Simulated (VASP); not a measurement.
# LiCaF3 (R-3m) in VASP: notebook

Runs on LiCaF3. Level: PBE. Tasks: single point.

Program: VASP 6.6.1. These are calculated values, not measurements. Logs are shortened: lines on timing, memory, paths and dates and some standing lists are left out, and cuts for length are marked.

### Step 1. Starting point

The structure is trigonal, space group R-3m (No. 166). The conventional cell has a = 4.222 Å, b = 4.222 Å, c = 10.341 Å, α = 90.00°, β = 90.00°, γ = 120.00°. Around Li (site symmetry -3m) lie 6 F at 2.11 Å. Ca (site symmetry -3m) has 6 F at 2.11 Å as nearest neighbours. F (site symmetry 2/m) has 2 Ca at 2.11 Å and 4 F at 2.11 Å and 2 Li at 2.11 Å as nearest neighbours.

The cell comes from a database or a generator and needn't be the stable form of this composition.

### Step 2. Single point, PBE

File INCAR:

```
PREC     = Accurate       # precision mode
ENCUT    = 520            # plane-wave cutoff, eV
EDIFF    = 1E-6           # SCF threshold, eV
ISMEAR   = 0              # smearing method
SIGMA    = 0.05           # smearing width, eV
LREAL    = F              # projectors in reciprocal space
LASPH    = T              # aspherical terms in the spheres
NELM     = 100            # most SCF steps
ALGO     = Normal         # electronic algorithm
ISIF     = 2              # what is computed and relaxed
LWAVE    = F              # write WAVECAR
LCHARG   = T              # write CHGCAR
GGA      = PE             # functional
LELF     = T              # ELF
LVHAR    = T            
NBANDS   = 25             # bands
```

File KPOINTS:

```
Automatic mesh
0
Gamma
  8 8 8
```

File POSCAR:

```
LiCaF3
1.0
    3.9804017882      0.9951004471      0.9951004471
    0.9951004471      3.9804017882      0.9951004471
    0.9951004471      0.9951004471      3.9804017882
Li Ca F
1 1 3
Direct
    0.5000000000      0.5000000000      0.5000000000
    0.0000000000      0.0000000000      0.0000000000
    0.0000000000      0.5000000000      0.5000000000
    0.5000000000      0.5000000000      0.0000000000
    0.5000000000      0.0000000000      0.5000000000
```

Potentials or basis: VASP PAW PBE potentials, release 64 (Li_sv, Ca_sv, F).

Launch:

```sh
> cat potpaw_PBE.64/Li_sv/POTCAR potpaw_PBE.64/Ca_sv/POTCAR potpaw_PBE.64/F/POTCAR > POTCAR
> mpirun -np 1 vasp_std > vasp.out
```

OUTCAR:

```text
PREC = Accurate
   ENCUT = 520
   EDIFF = 1E-6
   ISMEAR = 0
   LREAL = F
   LASPH = T
   NELM = 100
   ISIF = 2
   GGA = PE

 ion  position               nearest neighbor table
   1  0.500  0.500  0.500-   4 2.11   4 2.11   5 2.11   3 2.11   5 2.11   3 2.11
   2  0.000  0.000  0.000-   3 2.11   5 2.11   3 2.11   4 2.11   4 2.11   5 2.11
   3  0.000  0.500  0.500-   2 2.11   2 2.11   1 2.11   1 2.11
   4  0.500  0.500  0.000-   2 2.11   2 2.11   1 2.11   1 2.11
   5  0.500  0.000  0.500-   2 2.11   2 2.11   1 2.11   1 2.11

  LATTYP: Found a face centered cubic cell.
 ALAT       =     5.9706026823

  Lattice vectors:

 A1 = (   3.9804017882,   0.9951004471,   0.9951004471)
 A2 = (   0.9951004471,   3.9804017882,   0.9951004471)
 A3 = (   0.9951004471,   0.9951004471,   3.9804017882)

Analysis of symmetry for initial positions (statically):
=====================================================================
 Subroutine PRICEL returns:
 Original cell was already a primitive cell.

 Routine SETGRP: Setting up the symmetry group for a
 face centered cubic supercell.

 Subroutine GETGRP returns: Found 12 space group operations
 (whereof 12 operations were pure point group operations)
 out of a pool of 48 trial point group operations.

The static configuration has the point symmetry D_3d.

Analysis of symmetry for dynamics (positions and initial velocities):
=====================================================================
 Subroutine PRICEL returns:
 Original cell was already a primitive cell.

 Routine SETGRP: Setting up the symmetry group for a
 face centered cubic supercell.

 Subroutine GETGRP returns: Found 12 space group operations
 (whereof 12 operations were pure point group operations)
 out of a pool of 48 trial point group operations.

The dynamic configuration has the point symmetry D_3d.

 Subroutine INISYM returns: Found 12 space group operations
 (whereof 12 operations are pure point group operations),
 and found     1 'primitive' translations

----------------------------------------------------------------------------------------

                                     Primitive cell

  volume of cell :      53.2102

  direct lattice vectors                    reciprocal lattice vectors
     3.980401788  0.995100447  0.995100447     0.279145466 -0.055829093 -0.055829093
     0.995100447  3.980401788  0.995100447    -0.055829093  0.279145466 -0.055829093
     0.995100447  0.995100447  3.980401788    -0.055829093 -0.055829093  0.279145466
[... 87 lines left out ...]
   LASPH  =      T    aspherical Exc in radial PAW
   ENCUT  =  520.0 eV  38.22 Ry    6.18 a.u.   7.85  7.85  7.85*2*pi/ulx,y,z
   NELM   =    100;   NELMIN=  2; NELMDL= -5     # of ELM steps
   EDIFF  = 0.1E-05   stopping-criterion for ELM
   LREAL  =      F    real-space projection
   EDIFFG = 0.1E-04   stopping-criterion for IOM
   NSW    =      0    number of steps for IOM
   IBRION =     -1    ionic relax: 0-MD 1-quasi-New 2-CG
   NFREE  =      0    steps in history (QN), initial steepest desc. (CG)
   ISIF   =      2    stress and relaxation
   ISYM   =      2    0-nonsym 1-usesym 2-fastsym
   POTIM  = 0.5000    time-step for ionic-motion
   TEBEG  =    0.0;   TEEND  =   0.0 temperature during run
   PSTRESS=    0.0 pullay stress
   NELECT =      34.0000    total number of electrons
   NUPDOWN=      -1.0000    fix difference up-down
   EMIN   =  10.00;   EMAX   =-10.00  energy-range for DOS
   EFERMI =   0.00;   METHOD = LEGACY
   ISMEAR =     0;   SIGMA  =   0.05  broadening in eV -4-tet -1-fermi 0-gaus
   EFERMI_NEDOS =   21; number of points for ismear=-14 and -15
   IALGO  =     38    algorithm
   IMIX   =      4    mixing-type and parameters
     AMIX     =   0.40;   BMIX     =  1.00
     AMIX_MAG =   1.60;   BMIX_MAG =  1.00
  volume/ion in A,a.u.               =      10.64        71.82
  Fermi-wavevector in a.u.,A,eV,Ry     =   1.410056  2.664619 27.051883  1.988257
  Thomas-Fermi vector in A             =   2.532049
   LORBIT       =      0    0 simple, 1 ext, 2 COOP (PROOUT), +10 PAW based schemes
   GGA     = PE    functional components
   LHFCALC =     F    Hartree Fock is set to
   AEXX    =    0.0000 exact exchange contribution
   IVDW    =     0    specifies the selected vdW correction
   LEPSILON=     F    determine dielectric tensor
   LRPA    =     F    only Hartree local field effects (RPA)
 non-spin polarized calculation
 Gauss-broadening in eV      SIGMA  =   0.05
  energy-cutoff  :      520.00
  volume of cell :       53.21
 maximum number of plane-waves:      1459
   NGX = 15   NGY = 15   NGZ = 15

 number of electron      34.0000040 magnetization

 Free energy of the ion-electron system (eV)
  ---------------------------------------------------
  ext. energy  EPLUGINS =         0.00000000
  ---------------------------------------------------
  free energy    TOTEN  =       -20.46231007 eV

  energy without entropy =      -20.46231007  energy(sigma->0) =      -20.46231007

 E-fermi :   3.4420     XC(G=0):  -9.8891

 val. band max:        3.2159511557   @ k =   0.5000   0.5000   0.5000
 cond. band min:       4.3477881614   @ k =   0.0000   0.0000   0.0000
 fundamental gap:      1.1318370057
 Fermi energy:         3.4420099104

 k-point     1 :       0.0000    0.0000    0.0000
  band No.  band energies     occupation
      1     -42.6473      2.00000
      2     -35.5222      2.00000
      3     -20.4480      2.00000
      4     -18.3527      2.00000
      5     -18.3527      2.00000
      6     -16.8920      2.00000
[... 661 lines left out ...]
     24      13.0362      0.00000
     25      14.8190      0.00000

 [... further k-points ...]
[... 5 lines left out ...]
  --------------------------------------------------------------------------------------
  -------------------------------------------------------------------------------------
  Total       13.8546935     13.8546935     13.8546935    -10.0454031    -10.0454031    -10.0454031
  in kB      417.1699157    417.1699157    417.1699157   -302.4707794   -302.4707794   -302.4707794
  external PRESSURE =     417.1699157 kB  Pullay stress =       0.0000000 kB

 VOLUME and BASIS-vectors are now :
 -----------------------------------------------------------------------------
  energy-cutoff  :      520.00
  volume of cell :       53.21
      direct lattice vectors                 reciprocal lattice vectors
     3.980401788  0.995100447  0.995100447     0.279145466 -0.055829093 -0.055829093
     0.995100447  3.980401788  0.995100447    -0.055829093  0.279145466 -0.055829093
     0.995100447  0.995100447  3.980401788    -0.055829093 -0.055829093  0.279145466

 POSITION                                       TOTAL-FORCE (eV/Angst)
 -----------------------------------------------------------------------------------
      2.98530      2.98530      2.98530        -0.000000      0.000000     -0.000000
      0.00000      0.00000      0.00000        -0.000000      0.000000     -0.000000
      0.99510      2.48775      2.48775         0.000000     -0.000000      0.000000
      2.48775      2.48775      0.99510        -0.000000      0.000000      0.000000
      2.48775      0.99510      2.48775         0.000000     -0.000000     -0.000000
 -----------------------------------------------------------------------------------
    total drift:                               -0.000000     -0.000000     -0.000000

  FREE ENERGIE OF THE ION-ELECTRON SYSTEM (eV)
  ---------------------------------------------------
  free  energy   TOTEN  =       -20.4623100676 eV

  energy  without entropy=      -20.4623100676  energy(sigma->0) =      -20.46231007
```

It took 2 min on 1 thread of AMD EPYC 7R43 (Zen 3), shared host; peak memory 0.18 GiB.

What came out:

| Item | Value |
| --- | --- |
| Free energy | -20.4623 eV |
| Band gap on the k mesh | 1.13 eV, indirect (least direct gap 1.14 eV) |

Caveat: the cutoff is under 1.25 times the usual one of these potentials, so pressure, stress and relaxed cells hold a basis-set (Pulay) error; the pressure on the cell as given is tens of GPa. As with any semilocal functional, this PBE gap is likely too small.

### Step 3. Single point, PBE

This run uses another cell than the first one, of the same volume but with other edges.

File INCAR:

```
PREC = Accurate
ENCUT = 520
EDIFF = 1E-6
ISMEAR = 0
SIGMA = 0.05
LREAL = False
LASPH = True
NELM = 100
ALGO = Fast
ISIF = 2
LWAVE = False
LCHARG = False
GGA = PE
NBANDS = 25
```

File KPOINTS:

```
regular mesh
0
Gamma
  8 8 8
```

Changes to POSCAR since step 2:

```diff
@@ -2,5 +2,5 @@
 1.0
-    3.9804017882      0.9951004471      0.9951004471
-    0.9951004471      3.9804017882      0.9951004471
-    0.9951004471      0.9951004471      3.9804017882
+    3.8126323455      0.4584103407      0.4584103407
+    0.4584103407      3.8126323455      0.4584103407
+    0.4584103407      0.4584103407      3.8126323455
 Li Ca F
```

Potentials or basis: VASP PAW PBE potentials, release 64 (Li_sv, Ca_sv, F).

Launch:

```sh
> cat potpaw_PBE.64/Li_sv/POTCAR potpaw_PBE.64/Ca_sv/POTCAR potpaw_PBE.64/F/POTCAR > POTCAR
> mpirun -np 1 vasp_std > vasp.out
```

It took 8.2 min on 1 thread of AMD EPYC 7R43 (Zen 3), shared host; peak memory 0.18 GiB.

It converged, with:

```yaml
Free_energy: -24.9350 eV
Band_gap_on_the_k_mesh: 4.80 eV, indirect (least direct gap 4.85 eV)
```

Levels at points of the mesh, in eV from the valence-band top:
```tsv
k point	band 13	band 14	band 15	band 16	band 17	band 18	band 19	band 20	band 21	band 22
(0.00, 0.00, 0.00)	-2.27	-2.27	-1.14	-0.05	-0.05	4.80	5.61	5.61	7.58	7.58
(0.50, 0.00, 0.00)	-2.44	-2.42	-2.21	-1.82	-0.27	6.17	6.29	7.83	8.01	8.81
(0.50, 0.50, 0.00)	-2.46	-2.33	-1.99	-1.65	-0.18	6.79	7.27	7.55	8.34	9.04
(0.50, 0.50, 0.50)	-1.71	-1.71	-0.97	0.00	0.00	6.46	6.46	7.05	7.95	7.95
```

Caveat: the cutoff is under 1.25 times the usual one of these potentials, so pressure, stress and relaxed cells hold a basis-set (Pulay) error.
